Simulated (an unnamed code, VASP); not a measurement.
# RbCl in two plane-wave programs

Wanted: the spread between two codes on one cell, functional and k mesh. The cell is a member of a volume series, scaled by 1.0 from a relaxed one, so a pressure remains.

Method: plane waves, with VASP 6.6.1 beside it; single point at PBEsol, in the unnamed code.

## 1. The starting structure

It takes space group Fm-3m (No. 225, cubic). Conventional cell: a = 6.548 Å, b = 6.548 Å, c = 6.548 Å, α = 90.00°, β = 90.00°, γ = 90.00°. Rb has 6 Cl at 3.27 Å nearest. Nearest to Cl lie 6 Rb at 3.27 Å. Farther neighbours and most contacts between anions are not listed.

## 2. The unnamed code: single point, PBEsol

The unnamed code runs on its default PAW (the set named soft_2) files.

A single point gives forces, pressure and levels at one fixed geometry, so differences don't come from the geometry; what else differs is listed under the comparison.

input.yaml reads:

```yaml
crystal:
  lattice:
    - [0.0, 3.274, 3.274]
    - [3.274, 0.0, 3.274]
    - [3.274, 3.274, 0.0]
  atoms:
    - { symbol: Rb, position: [0.0, 0.0, 0.0] }
    - { symbol: Cl, position: [0.5, 0.5, 0.5] }
hamiltonian:
  xc: pbesol
  pseudopotentials: { kind: paw }
kpoints:
  mp_grid: { grid: [9, 9, 9] }
scf:
  occupations: { method: gaussian, width: 0.05 }
  n_extra_bands: 4
output:
  forces: true
  stress: true
  eigenvalues: true
  write_density: true
  write_potential: true
  elf: true
  volumetric_format: npy
```

The run is started by

```sh
$ dft run input.yaml --threads 2 --pin off --max-ram 4608MiB --backend cpu --events-out ev --progress --plain --runs-dir out
```

Numbers of over 12 decimals in the logs are rounded to 6 here.

Log:

```text
scf.n_extra_bands = 4 over 8 filled bands (N_el = 16.0): the run solves 12 bands
Engine: dft, aarch64-unknown-linux-gnu
Pseudopotentials: kind: paw
Pseudopotential: Rb, paw, valence charge 9, recommended cutoff 420 eV (normal), Rb.paw
Pseudopotential: Cl, paw, valence charge 7, recommended cutoff 420 eV (normal), Cl.paw
Functional definition: PBEsol
  exchange = pbesol_x
  correlation = pbesol_c
Crystal: 2 atoms, lattice volume = 70.189 Å³
Basis set: ecut = 420 eV, 1363 PW (Γ), exchange–correlation on 64×64×64 points (8 copies of the dense FFT grid, shifted against one another)
Bands: 12, of which v1, the nominal top of the filled ones, is band 8 counted from 1 (7 counted from 0)
Symmetry: 48 space group operations
Space group: Fm-3m (ITA 225), of the structure as read, at distance tolerance 4.1e-5 Å
k-points: 35 of 729
Non-local potential: Rb, projectors of the file, l = 0: 3, l = 1: 2, l = 2: 2
Non-local potential: Cl, projectors of the file, l = 0: 2, l = 1: 2, l = 2: 2
PAW form: soft (Blöchl's): semilocal exchange-correlation on the pseudo side does not see the compensation charge
PAW frozen core: Rb, regenerated for the run's functional, and the local potential with it (the file was generated under x = pbe(κ = 0.804, μ = 0.219515), c = pbe(β = 0.066725))
PAW frozen core: Cl, regenerated for the run's functional, and the local potential with it (the file was generated under x = pbe(κ = 0.804, μ = 0.219515), c = pbe(β = 0.066725))
PAW one-centre angular grid: Rb, 110 points (default); XC on 64 Gauss nodes
PAW one-centre angular grid: Cl, 110 points (default); XC on 64 Gauss nodes
Initial density: superposition of atomic densities (neutral atoms: chi_scale 0, normalization atom), corrected by the library's trained network
Initial wavefunctions: pseudopotential atomic-orbital guess
Functional: x = pbesol(κ = 0.804, μ = 0.123457), c = pbesol(β = 0.046)
SCF iter   1: F=—  HF=-4281.684687 eV  |F-HF|=—  |Δ(HF+E_count)|=         —  Δρ=2.87e-3  dr2=9.18e-3  ethr=1.77e-3  ⟨swp⟩=8.2  Hψ=3009  notcnv=0
preconditioner: auto → none  [insulator: Δε(μ)=4.816 eV  Ē_g=13.664 eV  σ=0.050 eV  W_gap=1.00  n_scr=14 (ndim 8)  ℏωp=16.6 eV  f_vac=0.096  D(μ)=0.00/eV (n_scr^D=0)  ε∞_Penn≈2.5]
SCF iter   2: F=—  HF=-4281.682267 eV  |F-HF|=—  |Δ(HF+E_count)|=   2.42e-3  Δρ=9.39e-4  dr2=3.94e-4  ethr=5.74e-5  ⟨swp⟩=2.0  Hψ=1024  notcnv=0
SCF iter   3: F=—  HF=-4281.682195 eV  |F-HF|=—  |Δ(HF+E_count)|=   7.17e-5  Δρ=4.06e-4  dr2=6.56e-5  ethr=2.47e-6  ⟨swp⟩=2.1  Hψ=541  notcnv=0
SCF iter   4: F=—  HF=-4281.682202 eV  |F-HF|=—  |Δ(HF+E_count)|=   7.24e-6  Δρ=8.29e-5  dr2=3.11e-6  ethr=4.10e-7  ⟨swp⟩=1.1  Hψ=434  notcnv=0
iter 5 did not close the SCF: its close was put off for the readings that it lacked (scf_convergence_deferred on its scf_iter line)
SCF iter   5: F=-4281.682203 eV  HF=-4281.682203 eV  |F-HF|=1.89e-8  |Δ(HF+E_count)|=   3.35e-7  Δρ=8.85e-6  dr2=3.98e-8  ethr=1.94e-8  ⟨swp⟩=2.0  Hψ=607  notcnv=0
SCF iter   6: F=-4281.682203 eV  HF=-4281.682203 eV  |F-HF|=6.22e-10  |Δ(HF+E_count)|=   2.17e-8  Δρ=8.14e-7  dr2=2.29e-10  ethr=2.49e-10  ⟨swp⟩=7.0  Hψ=2659  notcnv=0
SCF 1 converged in 6 iterations: F = -4281.682203 eV  dr2 = 2.29e-10
  greatest PAW one-centre occupation: 0.973 electrons in one spin orbital (limit 2), on the Rb atom at site 0 (counted from 0), in its partial waves of l = 0
SCF converged after 6 iterations
Free energy (F): -4281.682203 eV
Harris-Foulkes:  -4281.682203 eV  (|F-HF|=6.22e-10)
Internal energy: -4281.682203 eV  (E = F + TS)
E sigma→0 (E₀):  -4281.682203 eV
Fermi energy:    3.471622 eV
--- Per-component energies (eV) ---
  E_band       = -105.034113
  E_kinetic    = 354.458057
  E_local      = -804.045465  (includes V_loc(G=0)·N_el)
  E_nonlocal   = 203.574495
  E_hartree    = 217.496229
  E_xc         = -235.945350
  E_vxc        = -258.559774  (∫ρ·V_xc dr)
  E_paw        = -3211.083546  (= ΣΔE_a)
  E_vpaw       = -35.454016  (= ΣTr[D̂ρ^β])
  E_aug_tail   = 0.000093  (compensation charges beyond the density's cutoff)
  E_ewald      = -806.338818
  E_core_change = 0.202103  (= ΣΔE_core)
  E_smearing   = -0.000000  (= −TS)
  E_closure    = 0.000000  (closes the sum)
  Σ components = -4281.682203   (vs F -4281.682203, Δ=0.00e0)
--- Forces (eV/Å), atoms counted from 1 ---
  atom   1  Rb    -0.00000000     0.00000000     0.00000000
  atom   2  Cl     0.00000000    -0.00000000    -0.00000000
  max |Σ_I F_I| component: 1.56e-29 eV/Å
--- Stress (GPa, compression-positive) ---
       -0.036363      -0.000000      -0.000000
        0.000000      -0.036363       0.000000
       -0.000000       0.000000      -0.036363
  P = ⅓ Tr σ = -0.0364 GPa (-0.364 kbar)
--- Band table (eV; the first three rows and the last of 35) ---
  k-point 0: bands = [... 4 lower, -6.8683, 1.0259, 1.0259, 1.0259, 5.9168, 8.9294, 8.9294, 8.9294]
  k-point 1: bands = [... 4 lower, -6.8647, 0.8927, 0.9808, 0.9808, 6.2154, 8.8249, 9.0867, 9.0867]
  k-point 2: bands = [... 4 lower, -6.8556, 0.5960, 0.8705, 0.8705, 6.9782, 8.6997, 9.5453, 9.5453]
  k-point 34: bands = [... 4 lower, -6.8580, 0.5443, 0.7494, 0.8046, 8.3363, 8.8676, 10.1706, 10.6407]
```

It took 2.6 s on 2 threads of Arm Neoverse N1, shared host; peak memory 0.31 GiB; 4.5 s of CPU time.

The run ends at a pressure of -0.04 GPa.

## 3. VASP: single point, PBEsol

The same cell, functional, mesh and smearing now go to VASP, with its own data sets and cutoff.

Lines of VASP's logs that name or quote its potential files are left out.

The input asks for a relaxation, which ended at its first step since no free force or stress exceeded the threshold; so it serves as a single point.

INCAR reads:

```
SYSTEM = RbCl
PREC = Accurate
ENCUT = 400
EDIFF = 1E-08
NELM = 100
ISMEAR = 0
SIGMA = 0.05
LREAL = .FALSE.
ALGO = Normal
GGA = PS
NBANDS = 14
LORBIT = 11
LWAVE = .FALSE.
LCHARG = .FALSE.
KPAR = 12
IBRION = 2
NSW = 30
ISIF = 4
EDIFFG = -0.002
```

POSCAR reads:

```
RbCl
1.0
    0.0000000000      3.2740000000      3.2740000000
    3.2740000000      0.0000000000      3.2740000000
    3.2740000000      3.2740000000      0.0000000000
Rb Cl
1 1
Direct
    0.0000000000      0.0000000000      0.0000000000
    0.5000000000      0.5000000000      0.5000000000
```

KPOINTS reads:

```
Automatic mesh
0
Gamma
9 9 9
0 0 0
```

The projector-augmented-wave data sets are Rb_sv and Cl (PBE family, release 64).

The run is started by

```sh
$ mpirun -np 12 vasp_std
```

Log:

```text
[banner, memory and clock lines left out]
running   12 mpi-ranks, on    1 nodes
 distrk:  each k-point on    1 cores,   12 groups
 distr:  one band on    1 cores,    1 groups

 POSCAR found type information on POSCAR RbCl
 POSCAR found :  2 types and       2 ions
|                                                                             |
|           W    W    AA    RRRRR   N    N  II  N    N   GGGG   !!!           |
|           W    W   A  A   R    R  NN   N  II  NN   N  G    G  !!!           |
|           W    W  A    A  R    R  N N  N  II  N N  N  G       !!!           |
|           W WW W  AAAAAA  RRRRR   N  N N  II  N  N N  G  GGG   !            |
|           WW  WW  A    A  R   R   N   NN  II  N   NN  G    G                |
|           W    W  A    A  R    R  N    N  II  N    N   GGGG   !!!           |
|                                                                             |
|     For optimal performance we recommend to set                             |
|       NCORE = 2 up to number-of-cores-per-socket                            |
|     NCORE specifies how many cores store one orbital (NPAR=cpu/NCORE).      |
|     This setting can greatly improve the performance of VASP for DFT.       |
|     The default, NCORE=1 might be grossly inefficient on modern             |
|     multi-core architectures or massively parallel machines. Do your        |
|     Unfortunately you need to use the default for GW and RPA                |
|     calculations (for HF NCORE is supported but not extensively tested      |
|     yet).                                                                   |
|                                                                             |

|                                                                             |
|               ----> ADVICE to this user running VASP <----                  |
|                                                                             |
|     You enforced a specific xc type in the INCAR file but a different       |
|     [... a line on the potential file left out ...]
|     I HOPE YOU KNOW WHAT YOU ARE DOING!                                     |
|                                                                             |

 LDA part: xc-table for (Slater+PW92), standard interpolation
 POSCAR, INCAR and KPOINTS ok, starting setup
 FFT: planning ... GRIDC
 FFT: planning ... GRID_SOFT
 FFT: planning ... GRID
 WAVECAR not read
 entering main loop
       N       E                     dE             d eps       ncg     rms          rms(c)
DAV:   1     0.757437836856E+02    0.75744E+02   -0.59628E+03   980   0.808E+02
DAV:   2    -0.191026293708E+01   -0.77654E+02   -0.70422E+02  1428   0.163E+02
DAV:   3    -0.709078892865E+01   -0.51805E+01   -0.51445E+01  1268   0.435E+01
DAV:   4    -0.719907272262E+01   -0.10828E+00   -0.10826E+00  1400   0.684E+00
DAV:   5    -0.720066416540E+01   -0.15914E-02   -0.15914E-02  1294   0.732E-01    0.301E+00
DAV:   6    -0.690073373680E+01    0.29993E+00   -0.45105E-01  1196   0.348E+00    0.226E+00
DAV:   7    -0.688202505527E+01    0.18709E-01   -0.10346E-01  1280   0.179E+00    0.131E+00
DAV:   8    -0.689374528621E+01   -0.11720E-01   -0.15457E-02  1146   0.797E-01    0.154E-01
DAV:   9    -0.689499789716E+01   -0.12526E-02   -0.17483E-03  1298   0.227E-01    0.861E-02
DAV:  10    -0.689547460074E+01   -0.47670E-03   -0.42793E-04   998   0.131E-01    0.142E-02
DAV:  11    -0.689549919912E+01   -0.24598E-04   -0.31603E-05  1196   0.356E-02    0.107E-02
DAV:  12    -0.689550586099E+01   -0.66619E-05   -0.21643E-05  1010   0.259E-02    0.440E-03
DAV:  13    -0.689550568472E+01    0.17627E-06   -0.49426E-07  1336   0.473E-03    0.153E-03
DAV:  14    -0.689550568757E+01   -0.28435E-08   -0.21166E-07  1028   0.290E-03    0.376E-04
DAV:  15    -0.689550564230E+01    0.45262E-07   -0.13650E-08   972   0.817E-04    0.226E-04
DAV:  16    -0.689550564437E+01   -0.20616E-08   -0.12121E-09   622   0.266E-04
   1 F= -.68955056E+01 E0= -.68955056E+01  d E =-.689551E+01
 curvature:   0.00 expect dE= 0.000E+00 dE for cont linesearch  0.000E+00
 trial: gam= 0.00000 g(F)=  0.147E-64 g(S)=  0.229E-33 ort = 0.000E+00 (trialstep = 0.100E+01)
 search vector abs. value=  0.100E-09
 reached required accuracy - stopping structural energy minimisation
```

Parts of OUTCAR (step 3):

```text
ion  position               nearest neighbor table
   1  0.000  0.000  0.000-   2 3.27   2 3.27   2 3.27   2 3.27   2 3.27   2 3.27
   2  0.500  0.500  0.500-   1 3.27   1 3.27   1 3.27   1 3.27   1 3.27   1 3.27

  LATTYP: Found a face centered cubic cell.
 ALAT       =     6.5480000000

 Subroutine GETGRP returns: Found 48 space group operations
 (whereof 48 operations were pure point group operations)

The static configuration has the point symmetry O_h .

 Found     35 irreducible k-points:

   k-points           NKPTS =     35   k-points in BZ     NKDIM =     35   number of bands    NBANDS=     14

   dimension x,y,z NGX =    30 NGY =   30 NGZ =   30
   dimension x,y,z NGXF=    60 NGYF=   60 NGZF=   60

   ENCUT  =  400.0 eV  29.40 Ry    5.42 a.u.   7.55  7.55  7.55*2*pi/ulx,y,z

   NELECT =      16.0000    total number of electrons

 k-points in reciprocal lattice and weights: Automatic mesh
   0.00000000  0.00000000  0.00000000       0.001
   0.11111111  0.00000000  0.00000000       0.011
   0.22222222  0.00000000  0.00000000       0.011
   0.33333333  0.00000000  0.00000000       0.011
   0.44444444  0.00000000  0.00000000       0.011
   0.11111111  0.11111111  0.00000000       0.008
   0.22222222  0.11111111  0.00000000       0.033
   0.33333333  0.11111111  0.00000000       0.033
   0.44444444  0.11111111  0.00000000       0.033
[...]
-0.33333333  0.44444444  0.11111111       0.033
  -0.33333333  0.44444444  0.22222222       0.033

 average (electrostatic) potential at core
       1 -37.8541       2 -94.4501

 E-fermi :  -1.5881

 k-point     1 :       0.0000    0.0000    0.0000
  band No.  band energies     occupation
    ...
      4      -9.7948      2.00000
      5      -9.7948      2.00000
      6      -1.8936      2.00000
      7      -1.8936      2.00000
      8      -1.8936      2.00000
      9       2.9935      0.00000
     10       6.0189      0.00000
     11       6.0189      0.00000
     12       6.0189      0.00000
     13       7.0099      0.00000
    ...

 k-point     2 :       0.1111    0.0000    0.0000
  band No.  band energies     occupation
    ...
      4      -9.7963      2.00000
      5      -9.7911      2.00000
      6      -2.0274      2.00000
      7      -1.9391      2.00000
      8      -1.9391      2.00000
      9       3.2923      0.00000
     10       5.9142      0.00000
     11       6.1771      0.00000
     12       6.1771      0.00000
     13       7.2012      0.00000
    ...

 k-point     3 :       0.2222    0.0000    0.0000
  band No.  band energies     occupation
    ...
      4      -9.8002      2.00000
      5      -9.7819      2.00000
      6      -2.3253      2.00000
      7      -2.0503      2.00000
      8      -2.0503      2.00000
      9       4.0552      0.00000
     10       5.7881      0.00000
     11       6.6378      0.00000
     12       6.6378      0.00000
     13       7.7353      0.00000
    ...

  Total       -0.0046110     -0.0046110     -0.0046110      0.0000000      0.0000000     -0.0000000
  in kB       -0.1052533     -0.1052533     -0.1052533      0.0000000      0.0000000     -0.0000000
  external PRESSURE =      -0.1052533 kB  Pullay stress =       0.0000000 kB

  energy-cutoff  :      400.00
  volume of cell :       70.19
      direct lattice vectors                 reciprocal lattice vectors
     0.000000000  3.274000000  3.274000000    -0.152718387  0.152718387  0.152718387
     3.274000000  0.000000000  3.274000000     0.152718387 -0.152718387  0.152718387
     3.274000000  3.274000000  0.000000000     0.152718387  0.152718387 -0.152718387

 POSITION                                       TOTAL-FORCE (eV/Angst)
 -----------------------------------------------------------------------------------
      0.00000      0.00000      0.00000         0.000000      0.000000     -0.000000
      3.27400      3.27400      3.27400         0.000000      0.000000      0.000000
 -----------------------------------------------------------------------------------
    total drift:                                0.000000      0.000000      0.000000

  FREE ENERGIE OF THE ION-ELECTRON SYSTEM (eV)
  ---------------------------------------------------
  free  energy   TOTEN  =        -6.8955056444 eV

  energy  without entropy=       -6.8955056444  energy(sigma->0) =       -6.89550564

 reached required accuracy - stopping structural energy minimisation

 total charge
# of ion       s       p       d       tot
------------------------------------------
    1        1.938   5.356   0.024   7.318
    2        1.579   3.534   0.000   5.113
--------------------------------------------------
tot          3.517   8.891   0.024  12.431

[... 3 further parts left out ...]
```

## 4. Side by side

Known differences besides the PAW data sets themselves: the cutoff is 420 eV in the unnamed code and 400 eV in VASP; the unnamed code makes its cores anew for this functional, VASP keeps those of its PBE data sets; VASP leaves aspherical gradient terms in its spheres out (LASPH is not set), the unnamed code keeps them. Total energies have different zeros and are not compared.

The two programs side by side:

| quantity | unnamed code | VASP | difference |
| --- | --- | --- | --- |
| pressure (GPa) | -0.04 | -0.01 | -0.03 |
| gap on the k mesh (eV) | 4.891 | 4.887 | +0.004 |

## 5. What moves the difference

An all-electron run, which needs no data sets, serves as referee.

| run | difference in gap on the k mesh (eV) |
| --- | --- |
| as above | 0.0039 |
| unnamed code's all-electron LAPW method | 0.0044 |

The further unnamed-code run took 7.5 s on 2 threads of Arm Neoverse N1, shared host.

## 6. VASP: single point, PBEsol

With cell and atoms fixed, the geometry can't cause a difference; cores, projectors, grids and the points listed under the comparison can. The cell compared in this pair holds 74.40 Å³, against 70.19 Å³ for the pair before.

The input asks for a relaxation, which ended at its first step since no free force or stress exceeded the threshold; so it serves as a single point.

INCAR is that of step 3.

POSCAR reads:

```
RbCl
1.0
    0.0000000000      3.3382123806      3.3382123806
    3.3382123806      0.0000000000      3.3382123806
    3.3382123806      3.3382123806      0.0000000000
Rb Cl
1 1
Direct
    0.0000000000      0.0000000000      0.0000000000
    0.5000000000      0.5000000000      0.5000000000
```

KPOINTS is that of step 3.

The run is started by

```sh
$ mpirun -np 12 vasp_std
```

Log:

```text
[banner, memory and clock lines left out]
running   12 mpi-ranks, on    1 nodes
[...]
[... a notice as in an earlier step ...]

 [... a notice as in an earlier step ...]

 LDA part: xc-table for (Slater+PW92), standard interpolation
 POSCAR, INCAR and KPOINTS ok, starting setup
[...]
entering main loop
       N       E                     dE             d eps       ncg     rms          rms(c)
DAV:   1     0.748063636247E+02    0.74806E+02   -0.58953E+03   980   0.799E+02
DAV:   2    -0.210721138097E+01   -0.76914E+02   -0.70840E+02  1458   0.162E+02
DAV:   3    -0.708247583343E+01   -0.49753E+01   -0.49482E+01  1274   0.423E+01
DAV:   4    -0.720493446384E+01   -0.12246E+00   -0.12243E+00  1418   0.665E+00
[...]
DAV:  14    -0.688439157022E+01   -0.59270E-07   -0.14542E-07  1022   0.238E-03    0.276E-04
DAV:  15    -0.688439154318E+01    0.27045E-07   -0.92683E-09   952   0.652E-04    0.107E-04
DAV:  16    -0.688439155002E+01   -0.68383E-08   -0.18035E-09   784   0.291E-04
   1 F= -.68843916E+01 E0= -.68843916E+01  d E =-.688439E+01
[...]
reached required accuracy - stopping structural energy minimisation
```

From OUTCAR (step 6):

```text
  Total       -0.3901118     -0.3901118     -0.3901118     -0.0000000      0.0000000     -0.0000000
  in kB       -8.4009378     -8.4009378     -8.4009378     -0.0000000      0.0000000     -0.0000000
  external PRESSURE =      -8.4009378 kB  Pullay stress =       0.0000000 kB

 POSITION                                       TOTAL-FORCE (eV/Angst)
 -----------------------------------------------------------------------------------
      0.00000      0.00000      0.00000         0.000000      0.000000      0.000000
      3.33821      3.33821      3.33821        -0.000000     -0.000000     -0.000000
 -----------------------------------------------------------------------------------
    total drift:                                0.000000     -0.000000     -0.000000

  FREE ENERGIE OF THE ION-ELECTRON SYSTEM (eV)
  ---------------------------------------------------
  free  energy   TOTEN  =        -6.8843915500 eV

  energy  without entropy=       -6.8843915500  energy(sigma->0) =       -6.88439155

[... 2 parts as in an earlier step ...]

[... 2 further parts left out ...]
[key lines of the parts left out:]
E-fermi :  -1.7964
```

(Continued in part 2 of 2.)

[Lines on the potential files, build, host, timing and source positions are cut from VASP's logs without a mark.]

[Logs are printed without paths, hosts, clocks, repeated set-up lines and the standing remarks that a program may print on its own settings, such as how far it seeks lower states.]

[Hosts, paths, dates, database ids (printed as entryN), source tags and the programs' standing remarks are cut or masked in the printed files.]
